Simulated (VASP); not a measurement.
# LaOs2 (Fd-3m) in VASP: settings compared

Aim: see how the results for LaOs2 move with the level of theory and the settings. Levels: PBEsol, r2SCAN. Tasks: single point.

All numbers are computed with VASP 6.6.1; they aren't measurements. Logs are shortened: lines on timing, memory, paths and dates and some standing lists are left out, and cuts for length are marked.

## (1) The cell of the first run

It takes space group Fd-3m (No. 227, cubic). Conventional cell: a = 7.690 Å, b = 7.690 Å, c = 7.690 Å, α = 90.00°, β = 90.00°, γ = 90.00°. Within 4.2 Å of La (site symmetry -43m) lie 12 Os at 3.19 Å and 4 La at 3.33 Å. Os (site symmetry -3m) has 6 Os at 2.72 Å and 6 La at 3.19 Å within 3.6 Å.

## (2) Single point, PBEsol

File INCAR:

```
ALGO = Normal
EDIFF = 1E-6
ENCUT = 520
GGA = PS
ISIF = 2
ISMEAR = 0
LASPH = True
LCHARG = False
LREAL = False
LWAVE = False
NBANDS = 36
NELM = 60
PREC = Accurate
SIGMA = 0.0432
```

File KPOINTS:

```
k-points
0
Gamma
  4 4 4
```

File POSCAR:

```
LaOs2
1.0
    0.0000000000      3.8450607000      3.8450607000
    3.8450607000      0.0000000000      3.8450607000
    3.8450607000      3.8450607000      0.0000000000
La Os
2 4
Direct
    0.0000000000      0.0000000000      0.0000000000
    0.2500000000      0.2500000000      0.2500000000
    0.6250000000      0.6250000000      0.6250000000
    0.1250000000      0.6250000000      0.6250000000
    0.6250000000      0.6250000000      0.1250000000
    0.6250000000      0.1250000000      0.6250000000
```

Potentials or basis: VASP PAW PBE potentials, release 64 (La, Os).

Started as:

```console
$ cat potpaw_PBE.64/La/POTCAR potpaw_PBE.64/Os/POTCAR > POTCAR
$ mpirun -np 1 vasp_std > vasp.out
```

OUTCAR:

```text
EDIFF = 1E-6
   ENCUT = 520
   GGA = PS
   ISIF = 2
   ISMEAR = 0
   LASPH = True
   LREAL = False
   NELM = 60
   PREC = Accurate

 ion  position               nearest neighbor table
   1  0.000  0.000  0.000-   6 3.19   4 3.19   3 3.19   3 3.19   5 3.19   5 3.19   3 3.19   4 3.19
                             6 3.19   4 3.19   5 3.19   6 3.19   2 3.33   2 3.33   2 3.33   2 3.33
   2  0.250  0.250  0.250-   3 3.19   4 3.19   6 3.19   4 3.19   4 3.19   6 3.19   3 3.19   5 3.19
                             5 3.19   3 3.19   5 3.19   6 3.19   1 3.33   1 3.33   1 3.33   1 3.33
   3  0.625  0.625  0.625-   4 2.72   5 2.72   6 2.72   5 2.72   6 2.72   4 2.72   1 3.19   2 3.19
                             1 3.19   2 3.19   1 3.19   2 3.19
   4  0.125  0.625  0.625-   3 2.72   5 2.72   6 2.72   3 2.72   5 2.72   6 2.72   2 3.19   1 3.19
                             2 3.19   1 3.19   1 3.19   2 3.19
   5  0.625  0.625  0.125-   3 2.72   3 2.72   4 2.72   6 2.72   6 2.72   4 2.72   1 3.19   2 3.19
                             1 3.19   2 3.19   1 3.19   2 3.19
   6  0.625  0.125  0.625-   3 2.72   5 2.72   3 2.72   4 2.72   5 2.72   4 2.72   1 3.19   2 3.19
                             2 3.19   1 3.19   1 3.19   2 3.19

  LATTYP: Found a face centered cubic cell.
 ALAT       =     7.6901214000

  Lattice vectors:

 A1 = (   0.0000000000,   3.8450607000,   3.8450607000)
 A2 = (   3.8450607000,   0.0000000000,   3.8450607000)
 A3 = (   3.8450607000,   3.8450607000,   0.0000000000)

Analysis of symmetry for initial positions (statically):
=====================================================================
 Subroutine PRICEL returns:
 Original cell was already a primitive cell.

 Routine SETGRP: Setting up the symmetry group for a
 face centered cubic supercell.

 Subroutine GETGRP returns: Found 48 space group operations
 (whereof 24 operations were pure point group operations)
 out of a pool of 48 trial point group operations.

The static configuration has the point symmetry T_d .
 The point group associated with its full space group is O_h .

Analysis of symmetry for dynamics (positions and initial velocities):
=====================================================================
 Subroutine PRICEL returns:
 Original cell was already a primitive cell.

 Routine SETGRP: Setting up the symmetry group for a
 face centered cubic supercell.

 Subroutine GETGRP returns: Found 48 space group operations
 (whereof 24 operations were pure point group operations)
 out of a pool of 48 trial point group operations.

The dynamic configuration has the point symmetry T_d .
 The point group associated with its full space group is O_h .

 Subroutine INISYM returns: Found 48 space group operations
 (whereof 24 operations are pure point group operations),
 and found     1 'primitive' translations

----------------------------------------------------------------------------------------

                                     Primitive cell

  volume of cell :     113.6945

  direct lattice vectors                    reciprocal lattice vectors
     0.000000000  3.845060700  3.845060700    -0.130036959  0.130036959  0.130036959
     3.845060700  0.000000000  3.845060700     0.130036959 -0.130036959  0.130036959
     3.845060700  3.845060700  0.000000000     0.130036959  0.130036959 -0.130036959

  length of vectors
     5.437736990  5.437736990  5.437736990     0.225230620  0.225230620  0.225230620

  position of ions in fractional coordinates (direct lattice)
     0.000000000  0.000000000  0.000000000
     0.250000000  0.250000000  0.250000000
     0.625000000  0.625000000  0.625000000
     0.125000000  0.625000000  0.625000000
     0.625000000  0.625000000  0.125000000
     0.625000000  0.125000000  0.625000000

  ion indices of the primitive-cell ions
   primitive index   ion index
                 1           1
                 2           2
                 3           3
                 4           4
                 5           5
                 6           6

----------------------------------------------------------------------------------------

 KPOINTS: k-points

Automatic generation of k-mesh.
 Grid dimensions read from file:
 generate k-points for:    4    4    4

 Generating k-lattice:

  Cartesian coordinates                     Fractional coordinates (reciprocal lattice)
    -0.032509240  0.032509240  0.032509240     0.250000000  0.000000000  0.000000000
     0.032509240 -0.032509240  0.032509240     0.000000000  0.250000000  0.000000000
     0.032509240  0.032509240 -0.032509240     0.000000000  0.000000000  0.250000000

  Length of vectors
     0.056307655  0.056307655  0.056307655

  Shift w.r.t. Gamma in fractional coordinates (k-lattice)
     0.000000000  0.000000000  0.000000000

 Subroutine IBZKPT returns following result:
 ===========================================

 Found      8 irreducible k-points:

 Following reciprocal coordinates:
            Coordinates               Weight
  0.000000  0.000000  0.000000      1.000000
  0.250000  0.000000  0.000000      8.000000
  0.500000  0.000000  0.000000      4.000000
  0.250000  0.250000  0.000000      6.000000
  0.500000  0.250000  0.000000     24.000000
 -0.250000  0.250000  0.000000     12.000000
  0.500000  0.500000  0.000000      3.000000
 -0.250000  0.500000  0.250000      6.000000
   k-points           NKPTS =      8   k-points in BZ     NKDIM =      8   number of bands    NBANDS=     36
   number of dos      NEDOS =    301   number of ions     NIONS =      6
   total plane-waves  NPLWV =  64000
   dimension x,y,z NGX =    40 NGY =   40 NGZ =   40
   dimension x,y,z NGXF=    80 NGYF=   80 NGZF=   80
   ions per type =               2   4
   NGX,Y,Z   is equivalent  to a cutoff of  12.23, 12.23, 12.23 a.u.
   NGXF,Y,Z  is equivalent  to a cutoff of  24.46, 24.46, 24.46 a.u.
 SYSTEM =  unknown system
   PREC   = accura    normal or accurate (medium, high low for compatibility)
   ISTART =      0    job   : 0-new  1-cont  2-samecut
   ICHARG =      2    charge: 1-file 2-atom 10-const
   ISPIN  =      1    spin polarized calculation?
   LNONCOLLINEAR =      F non collinear calculations
   LSORBIT =      F    spin-orbit coupling
   LASPH  =      T    aspherical Exc in radial PAW
   ENCUT  =  520.0 eV  38.22 Ry    6.18 a.u.  10.11 10.11 10.11*2*pi/ulx,y,z
   NELM   =     60;   NELMIN=  2; NELMDL= -5     # of ELM steps
   EDIFF  = 0.1E-05   stopping-criterion for ELM
   LREAL  =      F    real-space projection
   EDIFFG = 0.1E-04   stopping-criterion for IOM
   NSW    =      0    number of steps for IOM
   IBRION =     -1    ionic relax: 0-MD 1-quasi-New 2-CG
   NFREE  =      0    steps in history (QN), initial steepest desc. (CG)
   ISIF   =      2    stress and relaxation
   ISYM   =      2    0-nonsym 1-usesym 2-fastsym
   POTIM  = 0.5000    time-step for ionic-motion
   TEBEG  =    0.0;   TEEND  =   0.0 temperature during run
   PSTRESS=    0.0 pullay stress
   NELECT =      54.0000    total number of electrons
   NUPDOWN=      -1.0000    fix difference up-down
   EMIN   =  10.00;   EMAX   =-10.00  energy-range for DOS
   EFERMI =   0.00;   METHOD = LEGACY
   ISMEAR =     0;   SIGMA  =   0.04  broadening in eV -4-tet -1-fermi 0-gaus
   EFERMI_NEDOS =   21; number of points for ismear=-14 and -15
   IALGO  =     38    algorithm
   IMIX   =      4    mixing-type and parameters
     AMIX     =   0.40;   BMIX     =  1.00
     AMIX_MAG =   1.60;   BMIX_MAG =  1.00
  volume/ion in A,a.u.               =      18.95       127.87
  Fermi-wavevector in a.u.,A,eV,Ry     =   1.277300  2.413747 22.197838  1.631495
  Thomas-Fermi vector in A             =   2.409907
   LORBIT       =      0    0 simple, 1 ext, 2 COOP (PROOUT), +10 PAW based schemes
   GGA     = PS    functional components
   LHFCALC =     F    Hartree Fock is set to
   AEXX    =    0.0000 exact exchange contribution
   IVDW    =     0    specifies the selected vdW correction
   LEPSILON=     F    determine dielectric tensor
   LRPA    =     F    only Hartree local field effects (RPA)
 non-spin polarized calculation
 Gauss-broadening in eV      SIGMA  =   0.04
  energy-cutoff  :      520.00
  volume of cell :      113.69
 maximum number of plane-waves:      3119
   NGX = 21   NGY = 21   NGZ = 21

 number of electron      54.0000003 magnetization

 Free energy of the ion-electron system (eV)
  ---------------------------------------------------
  ext. energy  EPLUGINS =         0.00000000
  ---------------------------------------------------
  free energy    TOTEN  =       -59.67341887 eV

  energy without entropy =      -59.66777817  energy(sigma->0) =      -59.67059852

 E-fermi :   9.0401     XC(G=0): -12.5135

 val. band max:        8.9771538977   @ k =   0.5000   0.2500   0.0000
 cond. band min:       9.0635773881   @ k =   0.2500   0.0000   0.0000
 fundamental gap:      0.0864234904
 Fermi energy:         9.0400832926

 k-point     1 :       0.0000    0.0000    0.0000
  band No.  band energies     occupation
      1     -22.5163      2.00000
      2     -22.0115      2.00000
      3      -6.8318      2.00000
      4      -6.8318      2.00000
      5      -6.8318      2.00000
      6      -5.8033      2.00000
[... 28 lines left out ...]
     35      12.2088      0.00000
     36      12.2537      0.00000

 k-point     2 :       0.2500    0.0000    0.0000
  band No.  band energies     occupation
      1     -22.4617      2.00000
      2     -22.0672      2.00000
      3      -6.8624      2.00000
      4      -6.8624      2.00000
      5      -6.8309      2.00000
      6      -5.8586      2.00000
[... 28 lines left out ...]
     35      12.2091      0.00000
     36      12.4162      0.00000
[... 193 lines left out ...]
     35      12.2452      0.00000
     36      12.2491      0.00000

 k-point     8 :      -0.2500    0.5000    0.2500
  band No.  band energies     occupation
      1     -22.2651      2.00000
      2     -22.2651      2.00000
      3      -7.0818      2.00000
      4      -7.0818      2.00000
      5      -6.3083      2.00000
      6      -6.3083      2.00000
[... 28 lines left out ...]
     35      12.0591      0.00000
     36      12.0607      0.00000

------------------------ aborting loop because EDIFF is reached ----------------------------------------

  FORCE on cell =-STRESS in cart. coord.  units (eV):
  Direction    XX          YY          ZZ          XY          YZ          ZX
  --------------------------------------------------------------------------------------
  -------------------------------------------------------------------------------------
  Total       -1.4906561     -1.4906561     -1.4906561     -0.0000000     -0.0000000     -0.0000000
  in kB      -21.0062464    -21.0062464    -21.0062464     -0.0000000     -0.0000000     -0.0000000
  external PRESSURE =     -21.0062464 kB  Pullay stress =       0.0000000 kB

 VOLUME and BASIS-vectors are now :
 -----------------------------------------------------------------------------
  energy-cutoff  :      520.00
  volume of cell :      113.69
      direct lattice vectors                 reciprocal lattice vectors
     0.000000000  3.845060700  3.845060700    -0.130036959  0.130036959  0.130036959
     3.845060700  0.000000000  3.845060700     0.130036959 -0.130036959  0.130036959
     3.845060700  3.845060700  0.000000000     0.130036959  0.130036959 -0.130036959

 POSITION                                       TOTAL-FORCE (eV/Angst)
 -----------------------------------------------------------------------------------
      0.00000      0.00000      0.00000         0.000000      0.000000     -0.000000
      1.92253      1.92253      1.92253        -0.000000     -0.000000      0.000000
      4.80633      4.80633      4.80633        -0.000000     -0.000000      0.000000
      4.80633      2.88380      2.88380        -0.000000     -0.000000      0.000000
      2.88380      2.88380      4.80633        -0.000000     -0.000000      0.000000
      2.88380      4.80633      2.88380        -0.000000     -0.000000      0.000000
 -----------------------------------------------------------------------------------
    total drift:                                0.000000      0.000000      0.000000

  FREE ENERGIE OF THE ION-ELECTRON SYSTEM (eV)
  ---------------------------------------------------
  free  energy   TOTEN  =       -59.6734188726 eV

  energy  without entropy=      -59.6677781747  energy(sigma->0) =      -59.67059852
```

Run time: 78 s. Hardware: 1 thread of AMD EPYC 7R43 (Zen 3), shared host; peak memory 0.22 GiB.

Results:

- Free energy: -59.6734 eV
- Pressure: -2.1 GPa
- Band gap on the k mesh: zero (bands 27 and 28 overlap by 0.56 eV)

Levels at points of the mesh, in eV from the Fermi level:
| k point | band 22 | band 23 | band 24 | band 25 | band 26 | band 27 | band 28 | band 29 | band 30 | band 31 |
| --- | --- | --- | --- | --- | --- | --- | --- | --- | --- | --- |
| (0.00, 0.00, 0.00) | -0.24 | -0.24 | 0.18 | 0.18 | 0.18 | 0.23 | 0.23 | 1.11 | 1.11 | 1.11 |
| (0.50, 0.00, 0.00) | -2.26 | -1.21 | -1.21 | -0.11 | 0.02 | 0.02 | 0.69 | 0.69 | 1.21 | 1.21 |
| (0.50, 0.50, 0.00) | -2.26 | -1.77 | -1.77 | -1.25 | -1.25 | 0.25 | 0.25 | 0.37 | 0.37 | 1.56 |

Caveat: the PAW data sets were made with another functional, which shifts forces and pressure a little; spin-orbit coupling is left out, which moves the levels of the heavy elements.

## (3) Single point, r2SCAN

POSCAR is that of step 2.

File INCAR.step1:

```
PREC     = Accurate       # precision mode
ENCUT    = 520            # plane-wave cutoff, eV
ISMEAR   = 0              # smearing method
SIGMA    = 0.0432         # smearing width, eV
LREAL    = False          # projectors in reciprocal space
LASPH    = True           # aspherical terms in the spheres
NELM     = 80             # most SCF steps
NBANDS   = 36             # bands
GGA      = PE             # functional
ALGO     = Normal         # electronic algorithm
EDIFF    = 1E-4           # SCF threshold, eV
LWAVE    = True           # write WAVECAR
LCHARG   = False          # write CHGCAR
```

File INCAR.step2:

```
PREC     = Accurate       # precision mode
ENCUT    = 520            # plane-wave cutoff, eV
EDIFF    = 1E-6           # SCF threshold, eV
ISMEAR   = 0              # smearing method
SIGMA    = 0.0432         # smearing width, eV
LREAL    = False          # projectors in reciprocal space
LASPH    = True           # aspherical terms in the spheres
NELM     = 80             # most SCF steps
ALGO     = Normal         # electronic algorithm
ISIF     = 2              # what is computed and relaxed
LWAVE    = False          # write WAVECAR
LCHARG   = True           # write CHGCAR
METAGGA  = R2SCAN         # meta-GGA
LMIXTAU  = True         
LELF     = True           # ELF
LVHAR    = True         
NBANDS   = 36             # bands
ISTART   = 1
```

File KPOINTS:

```
Automatic mesh
0
Gamma
  4 4 4
```

Potentials or basis: VASP PAW PBE potentials, release 64 (La, Os).

Started as:

```console
$ cat potpaw_PBE.64/La/POTCAR potpaw_PBE.64/Os/POTCAR > POTCAR
$ cp INCAR.step1 INCAR
$ mpirun -np 1 vasp_std > vasp.out
$ cp INCAR.step2 INCAR
$ mpirun -np 1 vasp_std > vasp.out
```

Wall time 5.5 min (1 thread of AMD EPYC 7R43 (Zen 3), shared host); peak memory 0.24 GiB.

It converged, with:

```yaml
Free_energy: -271.8804 eV
Pressure: 2.8 GPa
Band_gap_on_the_k_mesh: zero (bands 27 and 28 overlap by 0.62 eV)
```

Levels at points of the mesh, in eV from the Fermi level:
| k point | band 24 | band 25 | band 26 | band 27 | band 28 | band 29 |
| --- | --- | --- | --- | --- | --- | --- |
| (0.00, 0.00, 0.00) | 0.18 | 0.18 | 0.18 | 0.28 | 0.28 | 1.11 |
| (0.50, 0.00, 0.00) | -1.30 | -0.11 | 0.02 | 0.02 | 0.76 | 0.76 |
| (0.50, 0.50, 0.00) | -1.90 | -1.37 | -1.37 | 0.28 | 0.28 | 0.45 |

Caveat: the PAW data sets were made with another functional, which shifts forces and pressure a little; spin-orbit coupling is left out, which moves the levels of the heavy elements.

(Continued in part 2 of 2.)
